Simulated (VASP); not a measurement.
# InAs: relaxation of the cell

InAs, F-43m (no. 216), 2 atoms in the cell. PBE; PAW potentials In_d, As (PBE set).

## Input

INCAR.step1:
```
SYSTEM = InAs
PREC = Accurate ; ENCUT = 430
EDIFF = 1E-8 ; ISMEAR = 0
SIGMA = 0.02 ; LREAL = .False.
LASPH = .True. ; ALGO = Normal
NELM = 120 ; LWAVE = .False.
LCHARG = .False. ; GGA = PE
IBRION = 2 ; ISIF = 3
NSW = 60 ; EDIFFG = -0.005
KPAR = 2
```

INCAR.step2, as INCAR.step1 but for:
```
- IBRION = 2
- EDIFFG = -0.005
+ IBRION = 1
+ EDIFFG = -0.001
```

KPOINTS:
```
k-points
0
Gamma
  10 10 10
```

POSCAR.step1:
```
InAs
1.0
    0.0000000000      3.0180000000      3.0180000000
    3.0180000000      0.0000000000      3.0180000000
    3.0180000000      3.0180000000      0.0000000000
In As
1 1
Direct
    0.0000000000      0.0000000000      0.0000000000
    0.7500000000      0.7500000000      0.7500000000
```

Commands (each step's output is kept before the next begins):
```
cat potpaw_PBE.64/In_d/POTCAR potpaw_PBE.64/As/POTCAR > POTCAR
cp INCAR.step1 INCAR
cp POSCAR.step1 POSCAR
mpirun -np 2 vasp_std > vasp.out
cp CONTCAR POSCAR
cp INCAR.step2 INCAR
mpirun -np 2 vasp_std > vasp.out
```

## Result

- Volume (A^3): 59.271
- Pressure left (GPa): 0.00
- Ionic steps: 6
- SCF steps in all: 80

Ionic steps (each pass sets up its plane waves anew for its first cell):

| Pass | Step | Energy (eV) | Volume (A^3/atom) | Pressure (GPa) | SCF steps |
|---|---|---|---|---|---|
| 1 | 1 | -7.66458 | 27.4889 | 4.37 | 18 |
| 1 | 2 | -7.70963 | 30.5824 | -1.46 | 13 |
| 1 | 3 | -7.71869 | 29.6131 | 0.01 | 13 |
| 2 | 4 | -7.71931 | 29.6131 | 0.04 | 17 |
| 2 | 5 | -7.71931 | 29.6428 | -0.01 | 10 |
| 2 | 6 | -7.71931 | 29.6356 | 0.00 | 9 |

The volume after each pass is 29.6131, 29.6356 A^3/atom.

VASP 6.6.1 took 47 s on 2 cores (AMD EPYC 9R45 (Zen 5)), a shared host.
